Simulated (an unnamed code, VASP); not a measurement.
# ZnGeAs2 in two plane-wave programs, part 2 of 2

Aim: how closely do two programs agree when they are given the same cell, functional and k mesh? The structure shown comes from an earlier run, which isn't shown and may have moved the atoms alone.

VASP 6.6.1 and the unnamed code.

So far: The structure; the unnamed code: elastic constants, PBEsol.

## Step 3: VASP: elastic constants, PBEsol

Level of this step: PBEsol; plane waves and PAW (Zn, Ge_d, As) (VASP).

The same cell, functional, mesh and smearing now go to VASP, with its own data sets.

Lines of VASP's logs that name or quote its potential files are left out.

Contents of INCAR:

```
SYSTEM = ZnGeAs2
PREC = Accurate
ENCUT = 500
EDIFF = 1E-08
NELM = 120
ISMEAR = 0
SIGMA = 0.01
LREAL = .FALSE.
ALGO = Normal
GGA = PS
NBANDS = 44
LORBIT = 11
LWAVE = .FALSE.
LCHARG = .FALSE.
ISIF = 3
IBRION = 6
NFREE = 2
POTIM = 0.015
NSW = 1
LASPH = .TRUE.
GGA_COMPAT = .FALSE.
EFERMI = MIDGAP
KPAR = 2
```

Contents of POSCAR:

```
ZnGeAs2
1.0
   -2.8266985466      2.8266985466      5.5911666164
    2.8266985466     -2.8266985466      5.5911666164
    2.8266985466      2.8266985466     -5.5911666164
Zn Ge As
2 2 4
Direct
    0.0000000000      0.0000000000      0.0000000000
    0.7500000000      0.2500000000      0.5000000000
    0.5000000000      0.5000000000      0.0000000000
    0.2500000000      0.7500000000      0.5000000000
    0.3750000000      0.3738685324      0.4988685324
    0.6261314676      0.1250000000      0.0011314676
    0.8750000000      0.8761314676      0.5011314676
    0.1238685324      0.6250000000      0.9988685324
```

Contents of KPOINTS:

```
Automatic mesh
0
Gamma
4 4 4
0 0 0
```

PAW data sets: Zn, Ge_d and As (PBE family, release 64).

On the command line:

```bash
mpirun -np 2 vasp_std
```

Numbers of over 12 decimals in the logs are rounded to 6 here.

What it wrote:

```text
[banner, memory and clock lines left out]
running    2 mpi-ranks, on    1 nodes
 distrk:  each k-point on    1 cores,    2 groups
 distr:  one band on    1 cores,    1 groups

 POSCAR found type information on POSCAR ZnGeAs
 POSCAR found :  3 types and       8 ions
|                                                                             |
|               ----> ADVICE to this user running VASP <----                  |
|                                                                             |
|     You enforced a specific xc type in the INCAR file but a different       |
|     [... a line on the potential file left out ...]
|     I HOPE YOU KNOW WHAT YOU ARE DOING!                                     |
|                                                                             |

 LDA part: xc-table for (Slater+PW92), standard interpolation
 POSCAR, INCAR and KPOINTS ok, starting setup
 FFT: planning ... GRIDC
 FFT: planning ... GRID_SOFT
 FFT: planning ... GRID
 WAVECAR not read
 entering main loop
       N       E                     dE             d eps       ncg     rms          rms(c)
DAV:   1     0.671466765012E+03    0.67147E+03   -0.32295E+04  1408   0.278E+03
DAV:   2     0.880611543186E+02   -0.58341E+03   -0.56551E+03  1144   0.793E+02
DAV:   3    -0.280521959231E+02   -0.11611E+03   -0.11322E+03  1296   0.200E+02
DAV:   4    -0.352203954177E+02   -0.71682E+01   -0.71404E+01  1368   0.557E+01
DAV:   5    -0.353749240604E+02   -0.15453E+00   -0.15437E+00  1380   0.891E+00    0.767E+00
DAV:   6    -0.345629189247E+02    0.81201E+00   -0.26999E+00  1520   0.297E+01    0.547E+00
DAV:   7    -0.344936925894E+02    0.69226E-01   -0.11949E+00  1336   0.641E+00    0.218E+00
DAV:   8    -0.344777636043E+02    0.15929E-01   -0.47633E-02  1348   0.139E+00    0.627E-01
DAV:   9    -0.344760079156E+02    0.17557E-02   -0.10054E-02  1512   0.114E+00    0.124E-01
DAV:  10    -0.344760473948E+02   -0.39479E-04   -0.22940E-03  1416   0.553E-01    0.523E-02
DAV:  11    -0.344761308811E+02   -0.83486E-04   -0.41037E-04  1316   0.168E-01    0.259E-02
DAV:  12    -0.344761506107E+02   -0.19730E-04   -0.48874E-05  1260   0.545E-02    0.757E-03
DAV:  13    -0.344761528619E+02   -0.22513E-05   -0.45796E-06  1304   0.193E-02    0.244E-03
DAV:  14    -0.344761532722E+02   -0.41021E-06   -0.90379E-07  1364   0.950E-03    0.149E-03
DAV:  15    -0.344761531370E+02    0.13516E-06   -0.28601E-07  1272   0.602E-03    0.449E-04
DAV:  16    -0.344761531496E+02   -0.12566E-07   -0.36557E-08  1044   0.190E-03    0.156E-04
DAV:  17    -0.344761531368E+02    0.12800E-07   -0.71132E-09   720   0.579E-04    0.100E-04
DAV:  18    -0.344761531448E+02   -0.79945E-08   -0.18424E-09   664   0.489E-04
   1 F= -.34476153E+02 E0= -.34476153E+02  d E =-.271502E-35
[... from here on, the cycles between the ionic steps are left out ...]
   2 F= -.34466683E+02 E0= -.34466683E+02  d E =-.760009E-07
  20 F= -.34474900E+02 E0= -.34474900E+02  d E =-.307185E-35
  21 F= -.34474900E+02 E0= -.34474900E+02  d E =-.307263E-35
  22 F= -.34475000E+02 E0= -.34475000E+02  d E =-.567767E-37
  23 F= -.34474975E+02 E0= -.34474975E+02  d E =-.117969E-32
  24 F= -.34474997E+02 E0= -.34474997E+02  d E =-.108974E-34
  25 F= -.34474997E+02 E0= -.34474997E+02  d E =-.108907E-34
  26 F= -.34475000E+02 E0= -.34475000E+02  d E =-.256691E-35
 Finite differences progress:
  Degree of freedom:  13/ 13
  Displacement:        1/  2
  Total:              25/ 26
 bond charge predicted
       N       E                     dE             d eps       ncg     rms          rms(c)
DAV:   1    -0.344737401335E+02    0.12602E-02   -0.27734E-01  3616   0.172E+00    0.152E-01
DAV:   2    -0.344750545486E+02   -0.13144E-02   -0.15099E-02  3712   0.532E-01    0.764E-02
DAV:   3    -0.344750039886E+02    0.50560E-04   -0.25546E-04  4344   0.179E-01    0.391E-02
DAV:   4    -0.344750003804E+02    0.36082E-05   -0.72342E-05  3956   0.628E-02    0.859E-03
DAV:   5    -0.344750003314E+02    0.49002E-07   -0.10007E-05  3904   0.983E-02    0.452E-03
DAV:   6    -0.344750003997E+02   -0.68336E-07   -0.21459E-06  3820   0.248E-02    0.152E-03
DAV:   7    -0.344750004264E+02   -0.26695E-07   -0.45844E-07  3944   0.148E-02    0.704E-04
DAV:   8    -0.344750004329E+02   -0.65320E-08   -0.89816E-08  3460   0.743E-03
  27 F= -.34475000E+02 E0= -.34475000E+02  d E =-.256650E-35
 Finite differences progress:
  Degree of freedom:  13/ 13
  Displacement:        2/  2
  Total:              26/ 26
```

From OUTCAR (step 3):

```text
ion  position               nearest neighbor table
   1  0.000  0.000  0.000-   5 2.44   6 2.44   7 2.44   8 2.44
   2  0.750  0.250  0.500-   5 2.44   6 2.44   7 2.44   8 2.44
   3  0.500  0.500  0.000-   5 2.44   8 2.44   7 2.44   6 2.44
   4  0.250  0.750  0.500-   8 2.44   5 2.44   6 2.44   7 2.44
   5  0.375  0.374  0.499-   1 2.44   2 2.44   3 2.44   4 2.44
   6  0.626  0.125  0.001-   1 2.44   2 2.44   4 2.44   3 2.44
   7  0.875  0.876  0.501-   1 2.44   2 2.44   3 2.44   4 2.44
   8  0.124  0.625  0.999-   1 2.44   2 2.44   4 2.44   3 2.44

  LATTYP: Found a body centered tetragonal cell.
 ALAT       =     5.6533970932
 C/A-ratio  =     1.9779847494

 Subroutine GETGRP returns: Found  8 space group operations
 (whereof  4 operations were pure point group operations)

The static configuration has the point symmetry S_4 .
 The point group associated with its full space group is D_2d.

 Found     13 irreducible k-points:

   k-points           NKPTS =     13   k-points in BZ     NKDIM =     13   number of bands    NBANDS=     44

   dimension x,y,z NGX =    50 NGY =   50 NGZ =   50
   dimension x,y,z NGXF=   100 NGYF=  100 NGZF=  100

   ENCUT  =  500.0 eV  36.75 Ry    6.06 a.u.  12.53 12.53 12.53*2*pi/ulx,y,z

   NELECT =      72.0000    total number of electrons

 k-points in reciprocal lattice and weights: Automatic mesh
   0.00000000  0.00000000  0.00000000       0.016
   0.25000000 -0.00000000  0.00000000       0.125
   0.50000000 -0.00000000  0.00000000       0.062
   0.25000000  0.25000000  0.00000000       0.125
   0.50000000  0.25000000  0.00000000       0.250
  -0.25000000  0.25000000  0.00000000       0.062
   0.50000000  0.50000000  0.00000000       0.031
   0.25000000  0.25000000  0.25000000       0.031
  -0.25000000  0.25000000  0.25000000       0.062
   0.50000000  0.50000000  0.25000000       0.062
  -0.25000000  0.50000000  0.25000000       0.125
  -0.25000000 -0.25000000  0.25000000       0.031
   0.50000000  0.50000000  0.50000000       0.016

 average (electrostatic) potential at core
       1 -35.6488       2 -35.6354       3 -75.8266       4 -75.8208       5 -50.7835
       6 -50.7834       7 -50.7835       8 -50.7835

 E-fermi :   3.6211

 k-point     1 :       0.0000    0.0000    0.0000
  band No.  band energies     occupation
    ...
     32       0.8842      2.00000
     33       0.8910      2.00000
     34       3.4458      2.00000
     35       3.4681      2.00000
     36       3.5355      2.00000
     37       3.7068      0.00000
     38       4.6319      0.00000
     39       4.8512      0.00000
     40       6.3915      0.00000
     41       6.4121      0.00000
    ...

 k-point     2 :       0.2500   -0.0000    0.0000
  band No.  band energies     occupation
    ...
     32       0.9452      2.00000
     33       0.9793      2.00000
     34       1.4575      2.00000
     35       2.5944      2.00000
     36       3.0983      2.00000
     37       5.1572      0.00000
     38       5.4514      0.00000
     39       5.6999      0.00000
     40       6.1651      0.00000
     41       6.2017      0.00000
    ...

 k-point     3 :       0.5000   -0.0000    0.0000
  band No.  band energies     occupation
    ...
     32       0.7799      2.00000
     33       0.9254      2.00000
     34       1.5642      2.00000
     35       1.8614      2.00000
     36       2.4749      2.00000
     37       5.5340      0.00000
     38       5.6893      0.00000
     39       6.0239      0.00000
     40       6.9406      0.00000
     41       7.2917      0.00000
    ...

  Total        0.2904034      0.2903253      0.2614796      0.1109621     -0.0002335     -0.0171195
[...]
1 f  =    8.098506 THz    50.884416 2PiTHz  270.137095 cm-1    33.492716 meV
             X         Y         Z           dx          dy          dz
      0.000000  0.000000  0.000000     0.089387   -0.115404    0.000000
     -0.000000  2.826699  2.795583     0.027461   -0.143367    0.000000
      0.000000  0.000000  5.591167     0.165636   -0.476873    0.000000
      2.826699 -0.000000  2.795583     0.248194   -0.439594    0.000000
      1.406953  1.413349  1.397792    -0.130644    0.283136   -0.148535
     -1.413349  1.419746  4.193375    -0.127850    0.289323   -0.067071
      1.419746  1.413349  6.988958    -0.130644    0.283136    0.148535
      4.240048  1.406953 -1.397792    -0.127850    0.289323    0.067071

   2 f  =    8.098506 THz    50.884416 2PiTHz  270.137095 cm-1    33.492716 meV
             X         Y         Z           dx          dy          dz
      0.000000  0.000000  0.000000    -0.115404   -0.089387   -0.000000
     -0.000000  2.826699  2.795583    -0.143367   -0.027461   -0.000000
      0.000000  0.000000  5.591167    -0.476873   -0.165636   -0.000000
      2.826699 -0.000000  2.795583    -0.439594   -0.248194   -0.000000
      1.406953  1.413349  1.397792     0.289323    0.127850   -0.067071
     -1.413349  1.419746  4.193375     0.283136    0.130644    0.148535
      1.419746  1.413349  6.988958     0.289323    0.127850    0.067071
      4.240048  1.406953 -1.397792     0.283136    0.130644   -0.148535

   3 f  =    7.983191 THz    50.159870 2PiTHz  266.290598 cm-1    33.015811 meV
             X         Y         Z           dx          dy          dz
      0.000000  0.000000  0.000000     0.000000   -0.000000   -0.084222
     -0.000000  2.826699  2.795583     0.000000    0.000000   -0.084222
      0.000000  0.000000  5.591167     0.000000   -0.000000   -0.483641
      2.826699 -0.000000  2.795583     0.000000    0.000000   -0.483641
      1.406953  1.413349  1.397792    -0.000000   -0.228630    0.277898
     -1.413349  1.419746  4.193375     0.228630   -0.000000    0.277898
      1.419746  1.413349  6.988958    -0.000000    0.228630    0.277898
      4.240048  1.406953 -1.397792    -0.228630    0.000000    0.277898

   4 f  =    7.739991 THz    48.631800 2PiTHz  258.178320 cm-1    32.010018 meV
             X         Y         Z           dx          dy          dz
      0.000000  0.000000  0.000000    -0.000000   -0.000000    0.134224
     -0.000000  2.826699  2.795583    -0.000000    0.000000   -0.134224
      0.000000  0.000000  5.591167    -0.000000   -0.000000   -0.466848
      2.826699 -0.000000  2.795583     0.000000    0.000000    0.466848
      1.406953  1.413349  1.397792    -0.363344    0.000000   -0.000000
     -1.413349  1.419746  4.193375    -0.000000   -0.363344   -0.000000
      1.419746  1.413349  6.988958     0.363344    0.000000    0.000000
      4.240048  1.406953 -1.397792    -0.000000    0.363344    0.000000

   5 f  =    7.678180 THz    48.243430 2PiTHz  256.116530 cm-1    31.754388 meV
             X         Y         Z           dx          dy          dz
      0.000000  0.000000  0.000000     0.074763   -0.085424   -0.000000
     -0.000000  2.826699  2.795583    -0.087339   -0.072517   -0.000000
      0.000000  0.000000  5.591167     0.486660   -0.068202   -0.000000
      2.826699 -0.000000  2.795583    -0.491320    0.009669    0.000000
      1.406953  1.413349  1.397792     0.027719   -0.245450    0.250287
     -1.413349  1.419746  4.193375    -0.019544    0.348119   -0.019929
      1.419746  1.413349  6.988958     0.027719   -0.245450   -0.250287
      4.240048  1.406953 -1.397792    -0.019544    0.348119    0.019929

   6 f  =    7.678180 THz    48.243430 2PiTHz  256.116530 cm-1    31.754388 meV
             X         Y         Z           dx          dy          dz
      0.000000  0.000000  0.000000    -0.085424   -0.074763   -0.000000
     -0.000000  2.826699  2.795583    -0.072517    0.087339    0.000000
      0.000000  0.000000  5.591167    -0.068202   -0.486660    0.000000
      2.826699 -0.000000  2.795583     0.009669    0.491320   -0.000000
      1.406953  1.413349  1.397792     0.348119    0.019544   -0.019929
     -1.413349  1.419746  4.193375    -0.245450   -0.027719   -0.250287
      1.419746  1.413349  6.988958     0.348119    0.019544    0.019929
      4.240048  1.406953 -1.397792    -0.245450   -0.027719    0.250287

   7 f  =    7.381631 THz    46.380157 2PiTHz  246.224712 cm-1    30.527960 meV
             X         Y         Z           dx          dy          dz
      0.000000  0.000000  0.000000     0.000000   -0.000000    0.441015
     -0.000000  2.826699  2.795583     0.000000    0.000000    0.441015
      0.000000  0.000000  5.591167     0.000000   -0.000000    0.000063
      2.826699 -0.000000  2.795583    -0.000000    0.000000    0.000063
      1.406953  1.413349  1.397792     0.000000   -0.331987   -0.206246
     -1.413349  1.419746  4.193375     0.331987    0.000000   -0.206246
      1.419746  1.413349  6.988958     0.000000    0.331987   -0.206246
      4.240048  1.406953 -1.397792    -0.331987    0.000000   -0.206246

   8 f  =    7.040557 THz    44.237126 2PiTHz  234.847712 cm-1    29.117392 meV
             X         Y         Z           dx          dy          dz
      0.000000  0.000000  0.000000    -0.404439   -0.230187    0.000000
     -0.000000  2.826699  2.795583     0.234712   -0.401830   -0.000000
      0.000000  0.000000  5.591167     0.025818    0.071838    0.000000
      2.826699 -0.000000  2.795583     0.013644    0.075108   -0.000000
      1.406953  1.413349  1.397792    -0.020771    0.300825    0.403068
     -1.413349  1.419746  4.193375     0.080786   -0.077344   -0.108243
      1.419746  1.413349  6.988958    -0.020771    0.300825   -0.403068
      4.240048  1.406953 -1.397792     0.080786   -0.077344    0.108243

   9 f  =    7.040557 THz    44.237126 2PiTHz  234.847712 cm-1    29.117392 meV
             X         Y         Z           dx          dy          dz
      0.000000  0.000000  0.000000     0.230187   -0.404439   -0.000000
     -0.000000  2.826699  2.795583     0.401830    0.234712   -0.000000
      0.000000  0.000000  5.591167    -0.071838    0.025818    0.000000
      2.826699 -0.000000  2.795583    -0.075108    0.013644   -0.000000
      1.406953  1.413349  1.397792     0.077344    0.080786    0.108243
     -1.413349  1.419746  4.193375    -0.300825   -0.020771    0.403068
      1.419746  1.413349  6.988958     0.077344    0.080786   -0.108243
      4.240048  1.406953 -1.397792    -0.300825   -0.020771   -0.403068

  10 f  =    6.585291 THz    41.376607 2PiTHz  219.661680 cm-1    27.234565 meV
             X         Y         Z           dx          dy          dz
      0.000000  0.000000  0.000000    -0.000000   -0.000000   -0.506471
     -0.000000  2.826699  2.795583     0.000000   -0.000000    0.506471
      0.000000  0.000000  5.591167    -0.000000   -0.000000   -0.423802
      2.826699 -0.000000  2.795583    -0.000000    0.000000    0.423802
      1.406953  1.413349  1.397792     0.178715    0.000000    0.000000
     -1.413349  1.419746  4.193375    -0.000000    0.178715    0.000000
      1.419746  1.413349  6.988958    -0.178715    0.000000   -0.000000
      4.240048  1.406953 -1.397792    -0.000000   -0.178715   -0.000000

  11 f  =    6.336760 THz    39.815038 2PiTHz  211.371563 cm-1    26.206722 meV
             X         Y         Z           dx          dy          dz
      0.000000  0.000000  0.000000     0.000000    0.000000    0.000000
     -0.000000  2.826699  2.795583     0.000000    0.000000    0.000000
      0.000000  0.000000  5.591167    -0.000000   -0.000000   -0.000000
      2.826699 -0.000000  2.795583    -0.000000    0.000000   -0.000000
    [... 145 further lines ...]
      1.419746  1.413349  6.988958     0.000000   -0.000619   -0.360530
      4.240048  1.406953 -1.397792     0.000619    0.000000   -0.360530

 ELASTIC MODULI CONTR FROM IONIC RELAXATION (kBar)
 Direction    XX          YY          ZZ          XY          YZ          ZX
 --------------------------------------------------------------------------------
 XX         -38.6538     10.6000      3.1317     -0.0000      0.0000     -0.0000
 YY          10.6000    -38.6538      3.1317      0.0000     -0.0000     -0.0000
 ZZ           3.1317      3.1317     -0.6992     -0.0000     -0.0000      0.0000
 XY           0.0000     -0.0000      0.0000   -226.4205      0.0000      0.0000
 YZ           0.0000     -0.0000     -0.0000      0.0000   -224.4498      0.0000
 ZX          -0.0000     -0.0000      0.0000     -0.0000     -0.0000   -224.4499
 --------------------------------------------------------------------------------

 TOTAL ELASTIC MODULI (kBar)
 Direction    XX          YY          ZZ          XY          YZ          ZX
 --------------------------------------------------------------------------------
 XX        1068.9839    517.8385    515.5783     -0.0000      0.0000     -0.0000
 YY         517.8385   1068.9839    515.5783      0.0000     -0.0000     -0.0000
 ZZ         515.5783    515.5783   1064.6431     -0.0000     -0.0000      0.0000
 XY           0.0000     -0.0000      0.0000    509.4224      0.0000      0.0000
 YZ           0.0000     -0.0000     -0.0000      0.0000    520.9673      0.0000
 ZX          -0.0000     -0.0000      0.0000     -0.0000     -0.0000    520.9672
 --------------------------------------------------------------------------------

 total charge
# of ion       s       p       d       tot
------------------------------------------
    1        0.589   0.524   9.747  10.860
    2        0.589   0.524   9.747  10.860
    3        1.124   1.173  10.055  12.352
    4        1.124   1.173  10.055  12.352
    5        1.225   1.549   0.037   2.812
    6        1.225   1.549   0.037   2.812
    7        1.225   1.549   0.037   2.812
    8        1.225   1.549   0.037   2.812
--------------------------------------------------
tot          8.328   9.592  39.751  57.671

[... 3 further parts left out ...]
```

Levels, forces or a CONTCAR printed for this step are those of its last displaced cell, not of the structure at rest.

## Step 4: Side by side

Known differences besides the potentials themselves: the data sets hold 112 valence electrons in the unnamed code (on its default PAW (the set named soft_2) files) and 72 in VASP; the cutoff is 420 eV in the unnamed code and 500 eV in VASP; the unnamed code makes its cores anew for this functional, VASP keeps those of its PBE data sets; VASP takes each elastic constant from one size of strain, the unnamed code from those that its log lists. Total energies have different zeros and are not compared.

Compared:

```tsv
quantity	unnamed code	VASP	difference
C11 (GPa)	105.7	106.9	-1.12 %
C22 (GPa)	105.7	106.9	-1.12 %
C33 (GPa)	105.1	106.5	-1.32 %
C12 (GPa)	50.6	51.8	-2.24 %
C13 (GPa)	50.4	51.6	-2.27 %
C23 (GPa)	50.4	51.6	-2.27 %
C44 (GPa)	51.9	52.1	-0.32 %
C55 (GPa)	51.9	52.1	-0.32 %
C66 (GPa)	50.6	50.9	-0.71 %
```

## Step 5: What came out

- difference in C13 (elastic constants, PBEsol): -2.3 %

**Reading.** The difference in C13 is -2.3 % (elastic constants, PBEsol), within the 5 % picked in this series as the mark of a large difference. The data sets hold unlike numbers of valence electrons (112 in the unnamed code and 72 in VASP), so part of the differences may come from the potentials. Such differences can come from data sets, numerical settings and the points named under the comparisons, not from the functional's error against experiment.

[Lines on the potential files, build, host, timing and source positions are cut from VASP's logs without a mark.]

[Logs are printed without paths, hosts, clocks, repeated set-up lines and the standing remarks that a program may print on its own settings, such as how far it seeks lower states.]

[Hosts, paths, dates, database ids (printed as entryN), source tags and the programs' standing remarks are cut or masked in the printed files.]

[VASP runs that did not converge can be left out without a line of their own.]
